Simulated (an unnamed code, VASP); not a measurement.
# Cross-check of SiNi2O4 between VASP and the unnamed code, part 3 of 3

Wanted: the spread between two codes on one cell, functional and k mesh. Of the first pair: The cell is taken from a series of runs on this material, whose earlier steps may have relaxed, scaled, displaced or heated it; both programs get it as it stands.

VASP 6.6.1 and the unnamed code.

So far: The starting structure; the unnamed code: relaxation of cell and atoms, PBE with D3(BJ); VASP: relaxation of cell and atoms, PBE with D3(BJ); Comparison; the unnamed code: relaxation of cell and atoms, BLYP with D3(BJ).

### Step 6. VASP: relaxation of cell and atoms, BLYP with D3(BJ)

Level of this step: BLYP with D3(BJ), spin-polarised from a ferromagnetic start; plane waves and PAW (Si, Ni, O) (VASP).

The same cell, functional (in two slightly different forms), mesh and smearing now go to VASP, with its own data sets.

INCAR

```
SYSTEM = SiNi2O4
PREC = Accurate
ENCUT = 600
EDIFF = 1E-07
NELM = 200
ISMEAR = 0
SIGMA = 0.02
LREAL = .FALSE.
ALGO = Normal
GGA = B5
ALDAX = 1
AGGAX = 1
AGGAC = 1
ALDAC = 0
IVDW = 12
VDW_S6 = 1
VDW_S8 = 2.6996
VDW_A1 = 0.4298
VDW_A2 = 4.2359
NBANDS = 74
ISPIN = 2
MAGMOM = 0.01 0.01 1.57 1.57 1.57 1.57 0.16 0.16 0.16 0.16 0.16 0.16 0.16 0.16
LASPH = .TRUE.
LMAXMIX = 4
LORBIT = 11
LWAVE = .FALSE.
LCHARG = .FALSE.
ISIF = 3
IBRION = 2
NSW = 80
EDIFFG = -0.005
GGA_COMPAT = .FALSE.
NELMIN = 4
KPAR = 4
```

POSCAR

```
SiNi2O4
1.0
    0.0000000000      4.0430000000      4.0430000000
    4.0430000000      0.0000000000      4.0430000000
    4.0430000000      4.0430000000      0.0000000000
Si Ni O
2 4 8
Direct
    0.0000000000      0.0000000000      0.0000000000
    0.2500000000      0.2500000000      0.2500000000
    0.6250000000      0.6250000000      0.6250000000
    0.1250000000      0.6250000000      0.6250000000
    0.6250000000      0.6250000000      0.1250000000
    0.6250000000      0.1250000000      0.6250000000
    0.3675000000      0.3675000000      0.3675000000
    0.3525000000      0.8825000000      0.8825000000
    0.3675000000      0.3675000000      0.8975000000
    0.8825000000      0.3525000000      0.8825000000
    0.8975000000      0.3675000000      0.3675000000
    0.8825000000      0.8825000000      0.8825000000
    0.3675000000      0.8975000000      0.3675000000
    0.8825000000      0.8825000000      0.3525000000
```

KPOINTS

```
Automatic mesh
0
Gamma
4 4 4
0 0 0
```

PAW data sets: Si, Ni and O (PBE family, release 64).

On the command line:

```
$ mpirun -np 4 vasp_std
```

Numbers of over 12 decimals in the logs are rounded to 6 here.

The log of the run:

```text
[banner, memory and clock lines left out]
running    4 mpi-ranks, on    1 nodes
[...]
|                                                                             |
|               ----> ADVICE to this user running VASP <----                  |
|                                                                             |
|     You enforced a specific xc type in the INCAR file but a different       |
|     [... a line on the potential file left out ...]
|     I HOPE YOU KNOW WHAT YOU ARE DOING!                                     |
|                                                                             |

 LDA part: xc-table for (Slater(with rela. corr.)+VWN5), standard interpolation
 POSCAR, INCAR and KPOINTS ok, starting setup
[...]
entering main loop
       N       E                     dE             d eps       ncg     rms          rms(c)
DAV:   1     0.119082854150E+04    0.11908E+04   -0.45914E+04  2368   0.172E+03
DAV:   2     0.912193913097E+02   -0.10996E+04   -0.97920E+03  2376   0.461E+02
DAV:   3    -0.959165614373E+02   -0.18714E+03   -0.17477E+03  2566   0.192E+02
DAV:   4    -0.106156674309E+03   -0.10240E+02   -0.10014E+02  2872   0.474E+01
[...]
DAV:  15    -0.880408593764E+02   -0.29279E-05   -0.77370E-06  2834   0.247E-02    0.117E-02
DAV:  16    -0.880408593329E+02    0.43438E-07   -0.27865E-06  3094   0.199E-02    0.287E-03
DAV:  17    -0.880408594264E+02   -0.93473E-07   -0.88969E-07  2752   0.453E-03
   1 F= -.94881388E+02 E0= -.94881388E+02  d E =-.948814E+02  mag=     8.0000
[... from here on, the cycles between the ionic steps are left out ...]
   2 F= -.94847999E+02 E0= -.94847999E+02  d E =0.333889E-01  mag=     8.0000
   3 F= -.94938268E+02 E0= -.94938268E+02  d E =-.568805E-01  mag=     8.0000
   4 F= -.94938265E+02 E0= -.94938265E+02  d E =-.568773E-01  mag=     8.0000
   5 F= -.94938871E+02 E0= -.94938871E+02  d E =-.606183E-03  mag=     8.0000
   6 F= -.94939041E+02 E0= -.94939041E+02  d E =-.775930E-03  mag=     8.0000
   7 F= -.94939040E+02 E0= -.94939040E+02  d E =-.774977E-03  mag=     8.0000
   8 F= -.94939041E+02 E0= -.94939041E+02  d E =-.775966E-03  mag=     8.0000
   9 F= -.94939047E+02 E0= -.94939047E+02  d E =-.609305E-05  mag=     8.0000
  10 F= -.94939050E+02 E0= -.94939050E+02  d E =-.865753E-05  mag=     8.0000
[...]
reached required accuracy - stopping structural energy minimisation
```

Hardware: 4 MPI ranks of AMD EPYC 7R43 (Zen 3), shared host.

OUTCAR, selected parts (step 6):

```text
 Edisp (eV)   -6.77746

 Edisp (eV)   -6.77794

  Total      -0.00843    -0.00843    -0.00843     0.00000    -0.00000    -0.00000
  in kB      -0.10131    -0.10131    -0.10131     0.00000    -0.00000    -0.00000
  external pressure =       -0.10 kB  Pullay stress =        0.00 kB

 POSITION                                       TOTAL-FORCE (eV/Angst)
 -----------------------------------------------------------------------------------
      0.00000      0.00000      0.00000         0.000000      0.000000     -0.000000
      2.02769      2.02769      2.02769         0.000000      0.000000     -0.000000
      5.06923      5.06923      5.06923         0.000000      0.000000     -0.000000
      5.06923      3.04154      3.04154         0.000000      0.000000     -0.000000
      3.04154      3.04154      5.06923         0.000000      0.000000     -0.000000
      3.04154      5.06923      3.04154         0.000000      0.000000     -0.000000
      2.99020      2.99020      2.99020        -0.000492     -0.000492     -0.000492
      7.14827      5.01789      5.01789         0.000492     -0.000492     -0.000492
      5.12058      5.12058      2.99020         0.000492      0.000492     -0.000492
      5.01789      7.14827      5.01789        -0.000492      0.000492     -0.000492
      2.99020      5.12058      5.12058        -0.000492      0.000492      0.000492
      7.14827      7.14827      7.14827         0.000492      0.000492      0.000492
      5.12058      2.99020      5.12058         0.000492     -0.000492      0.000492
      5.01789      5.01789      7.14827        -0.000492     -0.000492      0.000492
 -----------------------------------------------------------------------------------
    total drift:                               -0.000000     -0.000000     -0.000000

  FREE ENERGIE OF THE ION-ELECTRON SYSTEM (eV)
  ---------------------------------------------------
  free  energy   TOTEN  =       -94.9390498077 eV

  energy  without entropy=      -94.9390498077  energy(sigma->0) =      -94.93904981

 magnetization (x)
# of ion       s       p       d       tot
------------------------------------------
    1        0.006   0.017   0.000   0.023
    2        0.006   0.017   0.000   0.023
    3       -0.001  -0.002   1.571   1.568
    4       -0.001  -0.002   1.571   1.568
    5       -0.001  -0.002   1.571   1.568
    6       -0.001  -0.002   1.571   1.568
    7        0.017   0.157   0.000   0.174
    8        0.017   0.157   0.000   0.174
    9        0.017   0.157   0.000   0.174
   10        0.017   0.157   0.000   0.174
   11        0.017   0.157   0.000   0.174
   12        0.017   0.157   0.000   0.174
   13        0.017   0.157   0.000   0.174
   14        0.017   0.157   0.000   0.174
--------------------------------------------------
tot          0.144   1.279   6.285   7.708

[... 2 parts as in an earlier step ...]

[... 2 further parts left out ...]
[key lines of the parts left out:]
E-fermi :   6.9857
```

### Step 7. Comparison

What differs besides the data sets and the points named for the pairs above, as far as they apply: the data sets hold 128 valence electrons in the unnamed code (on its default PAW (the set named soft_2) files) and 96 in VASP; the unnamed code makes its cores anew for this functional, VASP keeps those of its PBE data sets; VASP's log shows a relativistic correction to its local exchange, the unnamed code's none. Total energies have different zeros and are not compared.

Both answers:

```tsv
quantity	unnamed code	VASP	difference
volume (Å³)	133.36	133.39	-0.02 %
edge a after relaxation, in the typed setting (Å)	5.735	5.735	-0.01 %
total moment (μB)	8.00	8.00	0.00
moment on Ni4 (μB)	1.57	1.57	0.00
moment on Ni3 (μB)	1.57	1.57	0.00
moment on Ni6 (μB)	1.57	1.57	0.00
moment on Ni5 (μB)	1.57	1.57	0.00
moment on O7 (μB)	0.16	0.17	-0.01
moment on O8 (μB)	0.16	0.17	-0.01
moment on O10 (μB)	0.16	0.17	-0.01
moment on O9 (μB)	0.16	0.17	-0.01
```

### Step 8. The unnamed code: relaxation of cell and atoms, PBEsol, DFT+U

The relaxed volume is the usual yardstick between codes: in a stiff, nearly cubic crystal its relative difference is about their pressure difference at one cell divided by the bulk modulus.

The two relaxations start from unlike cells of this crystal, so only their ends are compared.

input.yaml

```yaml
crystal:
  lattice:
    - [0.0, 4.043, 4.043]
    - [4.043, 0.0, 4.043]
    - [4.043, 4.043, 0.0]
  atoms:
    - { symbol: Si, position: [0.0, 0.0, 0.0] }
    - { symbol: Si, position: [0.25, 0.25, 0.25] }
    - { symbol: Ni, position: [0.625, 0.625, 0.625], spin: 2.0 }
    - { symbol: Ni, position: [0.125, 0.625, 0.625], spin: 2.0 }
    - { symbol: Ni, position: [0.625, 0.625, 0.125], spin: 2.0 }
    - { symbol: Ni, position: [0.625, 0.125, 0.625], spin: 2.0 }
    - { symbol: O, position: [0.3675, 0.3675, 0.3675] }
    - { symbol: O, position: [0.3525, 0.8825, 0.8825] }
    - { symbol: O, position: [0.3675, 0.3675, 0.8975] }
    - { symbol: O, position: [0.8825, 0.3525, 0.8825] }
    - { symbol: O, position: [0.8975, 0.3675, 0.3675] }
    - { symbol: O, position: [0.8825, 0.8825, 0.8825] }
    - { symbol: O, position: [0.3675, 0.8975, 0.3675] }
    - { symbol: O, position: [0.8825, 0.8825, 0.3525] }
kpoints:
  mp_grid: { grid: [4, 4, 4] }
hamiltonian:
  xc: pbesol
  hubbard:
    sites: [{ species: Ni, l: d, u_eff: 3.1 }]
    projectors: ortho-atomic
scf:
  occupations: { method: gaussian, width: 0.02 }
output:
  forces: true
  stress: true
  eigenvalues: true
  populations: true
magnetization:
  spin_polarized: true
relax:
  adjacent_minimum: "off"
  f_tol: 0.005
  max_steps: 60
  cell: { stress_tol: 0.03 }
```

On the command line:

```
$ dft run input.yaml --threads 4 --pin off --max-ram 16384MiB --backend cpu --events-out ev --progress --plain --runs-dir out
```

The log of the run:

```text
[...]
Crystal: 14 atoms, lattice volume = 132.173 Å³
Basis set: ecut = 420 eV, 2637 PW (Γ), exchange–correlation on 80×80×80 points (8 copies of the dense FFT grid, shifted against one another)
Bands: 82, of which v1, the nominal top of the filled ones, is band 64 counted from 1 (63 counted from 0)
Symmetry: 48 space group operations
[...]
3     Ni     16.8319     1.5980
     4     Ni     16.8319     1.5980
     5     Ni     16.8319     1.5980
     6      O      6.8732     0.1929
     7      O      6.8732     0.1929
     8      O      6.8732     0.1929
     9      O      6.8732     0.1929
    10      O      6.8732     0.1929
    11      O      6.8732     0.1929
    12      O      6.8732     0.1929
    13      O      6.8732     0.1929
  spilling = 0.006901 (of n_electrons = 128.000000)
[key lines of the parts left out:]
SCF converged after 4 iterations
Magnetization: 8.0000 μB (68.0000 up, 60.0000 down)
Free energy (F): -28948.334969 eV
Fermi energy:    11.796743 eV
P = ⅓ Tr σ = -0.0045 GPa (-0.045 kbar)
```

Run time: 32 s. Hardware: 4 threads of Arm Neoverse V1, shared host; peak memory 0.73 GiB.

### Step 9. VASP: relaxation of cell and atoms, PBEsol, DFT+U

Its own start cell and the same functional, mesh and smearing now go to VASP, with its own data sets.

INCAR

```
SYSTEM = SiNi2O4
PREC = Accurate
ENCUT = 600
EDIFF = 1E-07
NELM = 200
ISMEAR = 0
SIGMA = 0.02
LREAL = .FALSE.
ALGO = Normal
GGA = PS
NBANDS = 74
ISPIN = 2
MAGMOM = 0.01 0.01 1.62 1.62 1.62 1.62 0.14 0.14 0.14 0.14 0.14 0.14 0.14 0.14
LDAU = .TRUE.
LDAUTYPE = 2
LDAUL = -1 2 -1
LDAUU = 0 3.1 0
LDAUJ = 0 0 0
LDAUPRINT = 1
LASPH = .TRUE.
LMAXMIX = 4
LORBIT = 11
LWAVE = .FALSE.
LCHARG = .FALSE.
ISIF = 3
IBRION = 2
NSW = 80
EDIFFG = -0.005
GGA_COMPAT = .FALSE.
NELMIN = 4
KPAR = 4
```

POSCAR

```
SiNi2O4
1.0
    0.0000000000      3.9974082361      3.9974082361
    3.9974082361      0.0000000000      3.9974082361
    3.9974082361      3.9974082361      0.0000000000
Si Ni O
2 4 8
Direct
    0.0000000000      0.0000000000      0.0000000000
    0.2500000000      0.2500000000      0.2500000000
    0.6250000000      0.6250000000      0.6250000000
    0.1250000000      0.6250000000      0.6250000000
    0.6250000000      0.6250000000      0.1250000000
    0.6250000000      0.1250000000      0.6250000000
    0.3702023584      0.3702023584      0.3702023584
    0.3606070753      0.8797976416      0.8797976416
    0.3702023584      0.3702023584      0.8893929247
    0.8797976416      0.3606070753      0.8797976416
    0.8893929247      0.3702023584      0.3702023584
    0.8797976416      0.8797976416      0.8797976416
    0.3702023584      0.8893929247      0.3702023584
    0.8797976416      0.8797976416      0.3606070753
```

KPOINTS is that of step 6.

On the command line:

```
$ mpirun -np 4 vasp_std
```

The log of the run:

```text
[banner, memory and clock lines left out]
running    4 mpi-ranks, on    1 nodes
[...]
[... a notice as in an earlier step ...]

 LDA part: xc-table for (Slater+PW92), standard interpolation
 POSCAR, INCAR and KPOINTS ok, starting setup
[...]
entering main loop
       N       E                     dE             d eps       ncg     rms          rms(c)
DAV:   1     0.117560014812E+04    0.11756E+04   -0.46049E+04  2368   0.174E+03
DAV:   2     0.952654231311E+02   -0.10803E+04   -0.95912E+03  2400   0.464E+02
DAV:   3    -0.947020955507E+02   -0.18997E+03   -0.17601E+03  2576   0.193E+02
DAV:   4    -0.105122753665E+03   -0.10421E+02   -0.10227E+02  2888   0.479E+01
[...]
DAV:  16    -0.961728289323E+02   -0.13381E-07   -0.15149E-06  3070   0.840E-03    0.335E-03
DAV:  17    -0.961728288008E+02    0.13157E-06   -0.11390E-07  1762   0.216E-03    0.138E-03
DAV:  18    -0.961728287025E+02    0.98295E-07   -0.53635E-08  1624   0.151E-03
   1 F= -.96172829E+02 E0= -.96172829E+02  d E =-.961728E+02  mag=     8.0000
[...]
N       E                     dE             d eps       ncg     rms          rms(c)
DAV:   1    -0.961732648464E+02   -0.43605E-03   -0.84824E-03  2834   0.698E-01    0.161E-01
DAV:   2    -0.961728726940E+02    0.39215E-03   -0.12742E-03  2898   0.395E-01    0.107E-01
DAV:   3    -0.961728464587E+02    0.26235E-04   -0.84865E-05  3282   0.104E-01    0.625E-02
DAV:   4    -0.961728417159E+02    0.47428E-05   -0.17953E-05  2862   0.253E-02    0.227E-02
DAV:   5    -0.961728377724E+02    0.39434E-05   -0.25639E-06  3690   0.289E-02    0.110E-02
DAV:   6    -0.961728370031E+02    0.76930E-06   -0.27884E-06  2888   0.162E-02    0.273E-03
DAV:   7    -0.961728369734E+02    0.29722E-07   -0.25579E-07  2184   0.400E-03
   2 F= -.96172837E+02 E0= -.96172837E+02  d E =-.827095E-05  mag=     8.0000
 trial-energy change:   -0.000008  1 .order   -0.000011   -0.000063    0.000041
 step:   0.5677(harm=  0.6068)  dis= 0.00005  next Energy=   -96.172846 (dE=-0.173E-04)
 reached required accuracy - stopping structural energy minimisation
```

From OUTCAR (step 9):

```text
  Total       -0.0550304     -0.0550304     -0.0550304      0.0000000     -0.0000000      0.0000000
  in kB       -0.6896164     -0.6896164     -0.6896164      0.0000000     -0.0000000      0.0000000
  external PRESSURE =      -0.6896164 kB  Pullay stress =       0.0000000 kB

 POSITION                                       TOTAL-FORCE (eV/Angst)
 -----------------------------------------------------------------------------------
      0.00000      0.00000      0.00000        -0.000000      0.000000     -0.000000
      1.99923      1.99923      1.99923        -0.000000     -0.000000     -0.000000
      4.99806      4.99806      4.99806        -0.000000      0.000000     -0.000000
      4.99806      2.99884      2.99884        -0.000000     -0.000000     -0.000000
      2.99884      2.99884      4.99806         0.000000     -0.000000     -0.000000
      2.99884      4.99806      2.99884        -0.000000     -0.000000     -0.000000
      2.96039      2.96039      2.96039        -0.001304     -0.001304     -0.001304
      7.03574      4.95962      4.95962         0.001304     -0.001304     -0.001304
      5.03651      5.03651      2.96039         0.001304      0.001304     -0.001304
      4.95962      7.03574      4.95962        -0.001304      0.001304     -0.001304
      2.96039      5.03651      5.03651        -0.001304      0.001304      0.001304
      7.03574      7.03574      7.03574         0.001304      0.001304      0.001304
      5.03651      2.96039      5.03651         0.001304     -0.001304      0.001304
      4.95962      4.95962      7.03574        -0.001304     -0.001304      0.001304
 -----------------------------------------------------------------------------------
    total drift:                                0.000000      0.000000      0.000000

  FREE ENERGIE OF THE ION-ELECTRON SYSTEM (eV)
  ---------------------------------------------------
  free  energy   TOTEN  =       -96.1728369734 eV

  energy  without entropy=      -96.1728369734  energy(sigma->0) =      -96.17283697

 magnetization (x)
# of ion       s       p       d       tot
------------------------------------------
    1        0.006   0.016   0.000   0.022
    2        0.006   0.016   0.000   0.022
    3        0.001   0.000   1.662   1.663
    4        0.001   0.000   1.662   1.663
    5        0.001   0.000   1.662   1.663
    6        0.001   0.000   1.662   1.663
    7        0.015   0.122   0.000   0.137
    8        0.015   0.122   0.000   0.137
    9        0.015   0.122   0.000   0.137
   10        0.015   0.122   0.000   0.137
   11        0.015   0.122   0.000   0.137
   12        0.015   0.122   0.000   0.137
   13        0.015   0.122   0.000   0.137
   14        0.015   0.122   0.000   0.137
--------------------------------------------------
tot          0.137   1.007   6.648   7.793

[... 2 parts as in an earlier step ...]

[... 2 further parts left out ...]
[key lines of the parts left out:]
E-fermi :   6.6092
```

### Step 10. Side by side

What differs besides the data sets and the points named for the pairs above, as far as they apply: U acts on the PAW sphere in VASP and on atomic orbitals in the unnamed code, so only states and trends compare; the data sets hold 128 valence electrons in the unnamed code (on its default PAW (the set named soft_2) files) and 96 in VASP; the unnamed code adds a Pulay correction to the stress that steers its cell, VASP none. Total energies have different zeros and are not compared.

Both answers:

```tsv
quantity	unnamed code	VASP	difference
volume (Å³)	129.94	127.85	+1.63 %
edge a after relaxation, in the typed setting (Å)	5.685	5.655	+0.54 %
total moment (μB)	8.00	8.00	0.00
moment on Ni4 (μB)	1.62	1.66	-0.04
moment on Ni3 (μB)	1.62	1.66	-0.04
moment on Ni6 (μB)	1.62	1.66	-0.04
moment on Ni5 (μB)	1.62	1.66	-0.04
moment on O7 (μB)	0.14	0.14	0.00
moment on O8 (μB)	0.14	0.14	0.00
moment on O10 (μB)	0.14	0.14	0.00
moment on O9 (μB)	0.14	0.14	0.00
```

### Step 11. Outcome

| Property | Result |
| --- | --- |
| difference in volume (relaxation of cell and atoms, PBE with D3(BJ)) | 0.13 % |
| difference in volume (relaxation of cell and atoms, BLYP with D3(BJ)) | -0.023 % |
| difference in volume (relaxation of cell and atoms, PBEsol, DFT+U) | 1.6 % |

In words: The difference in volume is 1.6 % (relaxation of cell and atoms, PBEsol, DFT+U). The data sets hold unlike numbers of valence electrons (128 in the unnamed code and 96 in VASP), so part of the differences may come from the potentials. What causes the difference of the relaxation of cell and atoms, PBEsol, DFT+U pair stays open here. 2 further pairs of this series are not shown here. How closely two codes agree says nothing of how well the functional describes the real material.

[Lines on the potential files, build, host, timing and source positions are cut from VASP's logs without a mark.]

[Logs are printed without paths, hosts, clocks, repeated set-up lines and the standing remarks that a program may print on its own settings, such as how far it seeks lower states.]

[Hosts, paths, dates, database ids (printed as entryN), source tags and the programs' standing remarks are cut or masked in the printed files.]

[VASP runs that did not converge can be left out without a line of their own.]
